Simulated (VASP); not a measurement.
# KRb2BiF6 (Fm-3m) in VASP: further runs

The runs below take KRb2BiF6 through single point, with r2SCAN.

Everything below comes from runs of VASP 6.6.1. Logs are shortened: lines on timing, memory, paths and dates and some standing lists are left out, and cuts for length are marked.

## (1) Starting point

It takes space group Fm-3m (No. 225, cubic). The conventional cell has a = 9.296 Å, b = 9.296 Å, c = 9.296 Å, α = 90.00°, β = 90.00°, γ = 90.00°. F (site symmetry 4mm) is surrounded by 1 Bi at 2.18 Å and 1 K at 2.46 Å. K (site symmetry m-3m) is surrounded by 6 F at 2.46 Å. Around Rb (site symmetry -43m) lie 12 F at 3.29 Å. Bi (site symmetry m-3m) is surrounded by 6 F at 2.18 Å.

## (2) Single point, r2SCAN

The input, POSCAR:

```
KRb2BiF6
1.0
    0.0000000000      4.6481178100      4.6481178100
    4.6481178100      0.0000000000      4.6481178100
    4.6481178100      4.6481178100      0.0000000000
F K Rb Bi
6 1 2 1
Direct
    0.7650000000      0.2350000000      0.2350000000
    0.2350000000      0.7650000000      0.2350000000
    0.2350000000      0.7650000000      0.7650000000
    0.7650000000      0.2350000000      0.7650000000
    0.2350000000      0.2350000000      0.7650000000
    0.7650000000      0.7650000000      0.2350000000
    0.5000000000      0.5000000000      0.5000000000
    0.2500000000      0.2500000000      0.2500000000
    0.7500000000      0.7500000000      0.7500000000
    0.0000000000      0.0000000000      0.0000000000
```

The input, INCAR.step1:

```
SYSTEM = KRb2BiF6
ALGO     = Normal         ! electronic algorithm
EDIFF    = 1E-4           ! SCF threshold, eV
ENCUT    = 520            ! plane-wave cutoff, eV
GGA      = PE             ! functional
ISMEAR   = -1             ! smearing method
LASPH    = .True.         ! aspherical terms in the spheres
LCHARG   = .False.        ! write CHGCAR
LREAL    = .False.        ! projectors in reciprocal space
LWAVE    = .True.         ! write WAVECAR
NBANDS   = 53             ! bands
NELM     = 100            ! most SCF steps
PREC     = Accurate       ! precision mode
SIGMA    = 0.1            ! smearing width, eV
```

The input, INCAR.step2:

```
SYSTEM = KRb2BiF6
ALGO     = Normal         ! electronic algorithm
EDIFF    = 1E-6           ! SCF threshold, eV
ENCUT    = 520            ! plane-wave cutoff, eV
ISIF     = 2              ! what is computed and relaxed
ISMEAR   = -1             ! smearing method
ISTART   = 1            
LASPH    = .True.         ! aspherical terms in the spheres
LCHARG   = .True.         ! write CHGCAR
LELF     = .True.         ! ELF
LMIXTAU  = .True.       
LREAL    = .False.        ! projectors in reciprocal space
LVHAR    = .True.       
LWAVE    = .False.        ! write WAVECAR
METAGGA  = R2SCAN         ! meta-GGA
NBANDS   = 53             ! bands
NELM     = 100            ! most SCF steps
PREC     = Accurate       ! precision mode
SIGMA    = 0.1            ! smearing width, eV
```

The input, KPOINTS:

```
k-points
0
Gamma
  4 4 4
  0 0 0
```

Potentials or basis: VASP PAW PBE potentials, release 64 (F, K_sv, Rb_sv, Bi_d).

Started as:

```sh
> cat potpaw_PBE.64/F/POTCAR potpaw_PBE.64/K_sv/POTCAR potpaw_PBE.64/Rb_sv/POTCAR potpaw_PBE.64/Bi_d/POTCAR > POTCAR
> cp INCAR.step1 INCAR
> mpirun -np 1 vasp_std > vasp.out
> cp INCAR.step2 INCAR
> mpirun -np 1 vasp_std > vasp.out
```

OUTCAR:

```text
SYSTEM = KRb2BiF6
   EDIFF = 1E-6
   ENCUT = 520
   ISIF = 2
   ISMEAR = -1
   ISTART = 1
   LASPH = .True.
   LREAL = .False.
   METAGGA = R2SCAN
   NELM = 100
   PREC = Accurate

 ion  position               nearest neighbor table
   1  0.765  0.235  0.235-  10 2.18   7 2.46   9 3.29   8 3.29   9 3.29   8 3.29
   2  0.235  0.765  0.235-  10 2.18   7 2.46   9 3.29   8 3.29   9 3.29   8 3.29
   3  0.235  0.765  0.765-  10 2.18   7 2.46   9 3.29   9 3.29   8 3.29   8 3.29
   4  0.765  0.235  0.765-  10 2.18   7 2.46   9 3.29   9 3.29   8 3.29   8 3.29
   5  0.235  0.235  0.765-  10 2.18   7 2.46   9 3.29   8 3.29   9 3.29   8 3.29
   6  0.765  0.765  0.235-  10 2.18   7 2.46   9 3.29   9 3.29   8 3.29   8 3.29
   7  0.500  0.500  0.500-   1 2.46   2 2.46   3 2.46   4 2.46   5 2.46   6 2.46   8 4.03   9 4.03
                             8 4.03   8 4.03   8 4.03   9 4.03   9 4.03   9 4.03
   8  0.250  0.250  0.250-   1 3.29   4 3.29   6 3.29   2 3.29   3 3.29   6 3.29   3 3.29   4 3.29
                             5 3.29   1 3.29   2 3.29   5 3.29   7 4.03  10 4.03  10 4.03  10 4.03
   9  0.750  0.750  0.750-   3 3.29   4 3.29   6 3.29   1 3.29   2 3.29   6 3.29   1 3.29   4 3.29
                             5 3.29   2 3.29   3 3.29   5 3.29  10 4.03   7 4.03   7 4.03  10 4.03
  10  0.000  0.000  0.000-   1 2.18   2 2.18   3 2.18   4 2.18   5 2.18   6 2.18   8 4.03   9 4.03
                             9 4.03   9 4.03   9 4.03   8 4.03   8 4.03   8 4.03

  LATTYP: Found a face centered cubic cell.
 ALAT       =     9.2962356200

  Lattice vectors:

 A1 = (   0.0000000000,   4.6481178100,   4.6481178100)
 A2 = (   4.6481178100,   0.0000000000,   4.6481178100)
 A3 = (   4.6481178100,   4.6481178100,   0.0000000000)

Analysis of symmetry for initial positions (statically):
=====================================================================
 Subroutine PRICEL returns:
 Original cell was already a primitive cell.

 Routine SETGRP: Setting up the symmetry group for a
 face centered cubic supercell.

 Subroutine GETGRP returns: Found 48 space group operations
 (whereof 48 operations were pure point group operations)
 out of a pool of 48 trial point group operations.

The static configuration has the point symmetry O_h .

Analysis of symmetry for dynamics (positions and initial velocities):
=====================================================================
 Subroutine PRICEL returns:
 Original cell was already a primitive cell.

 Routine SETGRP: Setting up the symmetry group for a
 face centered cubic supercell.

 Subroutine GETGRP returns: Found 48 space group operations
 (whereof 48 operations were pure point group operations)
 out of a pool of 48 trial point group operations.

The dynamic configuration has the point symmetry O_h .

 Subroutine INISYM returns: Found 48 space group operations
 (whereof 48 operations are pure point group operations),
 and found     1 'primitive' translations

----------------------------------------------------------------------------------------

                                     Primitive cell

  volume of cell :     200.8452

  direct lattice vectors                    reciprocal lattice vectors
     0.000000000  4.648117810  4.648117810    -0.107570423  0.107570423  0.107570423
     4.648117810  0.000000000  4.648117810     0.107570423 -0.107570423  0.107570423
     4.648117810  4.648117810  0.000000000     0.107570423  0.107570423 -0.107570423

  length of vectors
     6.573431246  6.573431246  6.573431246     0.186317438  0.186317438  0.186317438

  position of ions in fractional coordinates (direct lattice)
     0.765000000  0.235000000  0.235000000
     0.235000000  0.765000000  0.235000000
     0.235000000  0.765000000  0.765000000
     0.765000000  0.235000000  0.765000000
     0.235000000  0.235000000  0.765000000
     0.765000000  0.765000000  0.235000000
     0.500000000  0.500000000  0.500000000
     0.250000000  0.250000000  0.250000000
     0.750000000  0.750000000  0.750000000
     0.000000000  0.000000000  0.000000000

  ion indices of the primitive-cell ions
   primitive index   ion index
                 1           1
                 2           2
                 3           3
                 4           4
                 5           5
                 6           6
                 7           7
                 8           8
                 9           9
                10          10

----------------------------------------------------------------------------------------

 KPOINTS: k-points

Automatic generation of k-mesh.
 Grid dimensions read from file:
 generate k-points for:    4    4    4

 Generating k-lattice:

  Cartesian coordinates                     Fractional coordinates (reciprocal lattice)
    -0.026892606  0.026892606  0.026892606     0.250000000  0.000000000  0.000000000
     0.026892606 -0.026892606  0.026892606     0.000000000  0.250000000  0.000000000
     0.026892606  0.026892606 -0.026892606     0.000000000  0.000000000  0.250000000

  Length of vectors
     0.046579360  0.046579360  0.046579360

  Shift w.r.t. Gamma in fractional coordinates (k-lattice)
     0.000000000  0.000000000  0.000000000

 Subroutine IBZKPT returns following result:
 ===========================================

 Found      8 irreducible k-points:

 Following reciprocal coordinates:
            Coordinates               Weight
  0.000000  0.000000  0.000000      1.000000
  0.250000  0.000000  0.000000      8.000000
  0.500000  0.000000  0.000000      4.000000
  0.250000  0.250000  0.000000      6.000000
  0.500000  0.250000  0.000000     24.000000
 -0.250000  0.250000  0.000000     12.000000
  0.500000  0.500000  0.000000      3.000000
 -0.250000  0.500000  0.250000      6.000000
   k-points           NKPTS =      8   k-points in BZ     NKDIM =      8   number of bands    NBANDS=     53
   number of dos      NEDOS =    301   number of ions     NIONS =     10
   total plane-waves  NPLWV = 125000
   dimension x,y,z NGX =    50 NGY =   50 NGZ =   50
   dimension x,y,z NGXF=   100 NGYF=  100 NGZF=  100
   ions per type =               6   1   2   1
   NGX,Y,Z   is equivalent  to a cutoff of  12.65, 12.65, 12.65 a.u.
   NGXF,Y,Z  is equivalent  to a cutoff of  25.29, 25.29, 25.29 a.u.
 SYSTEM =  KRb2BiF6
   PREC   = accura    normal or accurate (medium, high low for compatibility)
   ISTART =      1    job   : 0-new  1-cont  2-samecut
   ICHARG =      0    charge: 1-file 2-atom 10-const
   ISPIN  =      1    spin polarized calculation?
   LNONCOLLINEAR =      F non collinear calculations
   LSORBIT =      F    spin-orbit coupling
   LASPH  =      T    aspherical Exc in radial PAW
   ENCUT  =  520.0 eV  38.22 Ry    6.18 a.u.  12.22 12.22 12.22*2*pi/ulx,y,z
   NELM   =    100;   NELMIN=  2; NELMDL=  0     # of ELM steps
   EDIFF  = 0.1E-05   stopping-criterion for ELM
   LREAL  =      F    real-space projection
   EDIFFG = 0.1E-04   stopping-criterion for IOM
   NSW    =      0    number of steps for IOM
   IBRION =     -1    ionic relax: 0-MD 1-quasi-New 2-CG
   NFREE  =      0    steps in history (QN), initial steepest desc. (CG)
   ISIF   =      2    stress and relaxation
   ISYM   =      2    0-nonsym 1-usesym 2-fastsym
   POTIM  = 0.5000    time-step for ionic-motion
   TEBEG  =    0.0;   TEEND  =   0.0 temperature during run
   PSTRESS=    0.0 pullay stress
   NELECT =      84.0000    total number of electrons
   NUPDOWN=      -1.0000    fix difference up-down
   EMIN   =  10.00;   EMAX   =-10.00  energy-range for DOS
   EFERMI =   0.00;   METHOD = LEGACY
   ISMEAR =    -1;   SIGMA  =   0.10  broadening in eV -4-tet -1-fermi 0-gaus
   EFERMI_NEDOS =   21; number of points for ismear=-14 and -15
   IALGO  =     38    algorithm
   IMIX   =      4    mixing-type and parameters
     AMIX     =   0.40;   BMIX     =  1.00
     AMIX_MAG =   1.60;   BMIX_MAG =  1.00
  volume/ion in A,a.u.               =      20.08       135.54
  Fermi-wavevector in a.u.,A,eV,Ry     =   1.224280  2.313554 20.393253  1.498862
  Thomas-Fermi vector in A             =   2.359360
   LORBIT       =      0    0 simple, 1 ext, 2 COOP (PROOUT), +10 PAW based schemes
   METAGGA = R2SCAN    functional components
   LHFCALC =     F    Hartree Fock is set to
   AEXX    =    0.0000 exact exchange contribution
   IVDW    =     0    specifies the selected vdW correction
   LEPSILON=     F    determine dielectric tensor
   LRPA    =     F    only Hartree local field effects (RPA)
 non-spin polarized calculation
  energy-cutoff  :      520.00
  volume of cell :      200.85
 maximum number of plane-waves:      5444
 NGX is ok and might be reduce to    50
   NGX = 25   NGY = 25   NGZ = 25

 number of electron      83.9999964 magnetization

 Free energy of the ion-electron system (eV)
  ---------------------------------------------------
  ext. energy  EPLUGINS =         0.00000000
  ---------------------------------------------------
  free energy    TOTEN  =      -138.68502469 eV

  energy without entropy =     -138.68502469  energy(sigma->0) =     -138.68502469

 E-fermi :   2.3236     XC(G=0):  -8.8794

 val. band max:       -0.0110943366   @ k =   0.5000   0.0000   0.0000
 cond. band min:       5.0823294868   @ k =   0.0000   0.0000   0.0000
 fundamental gap:      5.0934238234
 Fermi energy:         2.3235529423

 k-point     1 :       0.0000    0.0000    0.0000
  band No.  band energies     occupation
      1     -28.3062      2.00000
      2     -26.5542      2.00000
      3     -26.5355      2.00000
      4     -23.8009      2.00000
      5     -23.8009      2.00000
      6     -23.4037      2.00000
[... 45 lines left out ...]
     52       9.4134      0.00000
     53       9.6019      0.00000

 k-point     2 :       0.2500    0.0000    0.0000
  band No.  band energies     occupation
      1     -28.3056      2.00000
      2     -26.5508      2.00000
      3     -26.5375      2.00000
      4     -23.8085      2.00000
      5     -23.8085      2.00000
      6     -23.4284      2.00000
[... 45 lines left out ...]
     52       8.8914      0.00000
     53       9.2466      0.00000

 k-point     3 :       0.5000    0.0000    0.0000
  band No.  band energies     occupation
      1     -28.3051      2.00000
      2     -26.5437      2.00000
      3     -26.5432      2.00000
      4     -23.8159      2.00000
      5     -23.8159      2.00000
      6     -23.4500      2.00000
[... 45 lines left out ...]
     52       8.6965      0.00000
     53       8.9724      0.00000
[... 169 lines left out ...]
 k-point     7 :       0.5000    0.5000    0.0000
  band No.  band energies     occupation
      1     -28.3053      2.00000
      2     -26.5462      2.00000
      3     -26.5398      2.00000
      4     -23.8004      2.00000
      5     -23.7914      2.00000
      6     -23.4279      2.00000
[... 45 lines left out ...]
     52       8.8371      0.00000
     53       9.1909      0.00000

 k-point     8 :      -0.2500    0.5000    0.2500
  band No.  band energies     occupation
      1     -28.3051      2.00000
      2     -26.5430      2.00000
      3     -26.5430      2.00000
      4     -23.8106      2.00000
      5     -23.7936      2.00000
      6     -23.4370      2.00000
[... 45 lines left out ...]
     52       8.8464      0.00000
     53       9.0268      0.00000

------------------------ aborting loop because EDIFF is reached ----------------------------------------

  FORCE on cell =-STRESS in cart. coord.  units (eV):
  Direction    XX          YY          ZZ          XY          YZ          ZX
  --------------------------------------------------------------------------------------
  -------------------------------------------------------------------------------------
  Total        5.0952359      5.0952359      5.0952359      0.0000000     -0.0000000      0.0000000
  in kB       40.6455967     40.6455967     40.6455967      0.0000000     -0.0000000      0.0000000
  external PRESSURE =      40.6455967 kB  Pullay stress =       0.0000000 kB

 VOLUME and BASIS-vectors are now :
 -----------------------------------------------------------------------------
  energy-cutoff  :      520.00
  volume of cell :      200.85
      direct lattice vectors                 reciprocal lattice vectors
     0.000000000  4.648117810  4.648117810    -0.107570423  0.107570423  0.107570423
     4.648117810  0.000000000  4.648117810     0.107570423 -0.107570423  0.107570423
     4.648117810  4.648117810  0.000000000     0.107570423  0.107570423 -0.107570423

 POSITION                                       TOTAL-FORCE (eV/Angst)
 -----------------------------------------------------------------------------------
      2.18462      4.64812      4.64812         0.837574      0.000000     -0.000000
      4.64812      2.18462      4.64812        -0.000000      0.837574     -0.000000
      7.11162      4.64812      4.64812        -0.837574      0.000000     -0.000000
      4.64812      7.11162      4.64812        -0.000000     -0.837574     -0.000000
      4.64812      4.64812      2.18462        -0.000000      0.000000      0.837574
      4.64812      4.64812      7.11162        -0.000000      0.000000     -0.837574
      4.64812      4.64812      4.64812        -0.000000      0.000000     -0.000000
      2.32406      2.32406      2.32406         0.000000      0.000000     -0.000000
      6.97218      6.97218      6.97218        -0.000000     -0.000000     -0.000000
      0.00000      0.00000      0.00000        -0.000000      0.000000     -0.000000
 -----------------------------------------------------------------------------------
    total drift:                               -0.000000     -0.000000     -0.000000

  FREE ENERGIE OF THE ION-ELECTRON SYSTEM (eV)
  ---------------------------------------------------
  free  energy   TOTEN  =      -138.6850246946 eV

  energy  without entropy=     -138.6850246945  energy(sigma->0) =     -138.68502469
```

Wall time 4.4 min (1 thread of Intel Xeon 6975P-C (Granite Rapids), shared host); peak memory 0.42 GiB.

What came out:

- Free energy: -138.6850 eV
- Pressure: 4.1 GPa
- Largest force: 0.838 eV/Å
- Band gap on the k mesh: 5.09 eV, indirect (least direct gap 5.25 eV)

Forces on the atoms (eV/Å):
```
F    0.838  0.000  0.000
F    0.000  0.838  0.000
F   -0.838  0.000  0.000
F    0.000 -0.838  0.000
F    0.000  0.000  0.838
F    0.000  0.000 -0.838
K    0.000  0.000  0.000
Rb   0.000  0.000  0.000
Rb   0.000  0.000  0.000
Bi   0.000  0.000  0.000
```

Caveat: the PAW data sets were made with another functional, which shifts forces and pressure a little; spin-orbit coupling is left out, which as a rule narrows the gap of such compounds by several tenths of an eV.

## (3) Single point, r2SCAN

POSCAR is that of step 2.

The input, INCAR.step1:

```
ALGO = Normal
EDIFF = 1E-4
ENCUT = 520
GGA = PE
ISMEAR = 1
LASPH = T
LCHARG = F
LREAL = F
LWAVE = T
NBANDS = 53
NELM = 80
PREC = Accurate
SIGMA = 0.1
```

The input, INCAR.step2:

```
ALGO = Normal
EDIFF = 1E-6
ENCUT = 520
ISIF = 2
ISMEAR = 1
ISTART = 1
LASPH = T
LCHARG = F
LMIXTAU = T
LREAL = F
LWAVE = F
METAGGA = R2SCAN
NBANDS = 53
NELM = 80
PREC = Accurate
SIGMA = 0.1
```

The input, KPOINTS:

```
k-points
0
Gamma
  4 4 4
```

Potentials or basis: VASP PAW PBE potentials, release 64 (F, K_sv, Rb_sv, Bi_d).

Started as:

```sh
> cat potpaw_PBE.64/F/POTCAR potpaw_PBE.64/K_sv/POTCAR potpaw_PBE.64/Rb_sv/POTCAR potpaw_PBE.64/Bi_d/POTCAR > POTCAR
> cp INCAR.step1 INCAR
> mpirun -np 1 vasp_std > vasp.out
> cp INCAR.step2 INCAR
> mpirun -np 1 vasp_std > vasp.out
```

Wall time 6.8 min (1 thread of Intel Xeon Platinum 8375C at 2.90GHz (Ice Lake), shared host); peak memory 0.43 GiB.

It converged, with:

```
Free energy            : -138.6836 eV
Pressure               : 4.1 GPa
Largest force          : 0.841 eV/Å
Band gap on the k mesh : 5.09 eV, indirect (least direct gap 5.25 eV)
```

Forces in eV/Å, atoms in the order of the input:
```
F    0.841  0.000  0.000
F    0.000  0.841  0.000
F   -0.841  0.000  0.000
F    0.000 -0.841  0.000
F    0.000  0.000  0.841
F    0.000  0.000 -0.841
K    0.000  0.000  0.000
Rb   0.000  0.000  0.000
Rb   0.000  0.000  0.000
Bi   0.000  0.000  0.000
```

Levels at points of the mesh, in eV from the valence-band top:
```tsv
k point	band 39	band 40	band 41	band 42	band 43	band 44	band 45	band 46
(0.00, 0.00, 0.00)	-2.81	-2.81	-2.81	-0.47	5.09	5.82	5.82	5.82
(0.50, 0.00, 0.00)	-2.92	-2.92	-2.91	0.00	5.25	6.10	6.10	6.76
(0.50, 0.50, 0.00)	-3.10	-3.10	-2.82	-0.24	5.46	6.36	6.36	7.33
```

Caveat: the PAW data sets were made with another functional, which shifts forces and pressure a little; spin-orbit coupling is left out, which as a rule narrows the gap of such compounds by several tenths of an eV. r2SCAN opens gaps a little over a GGA but as a rule still falls short of measured ones.
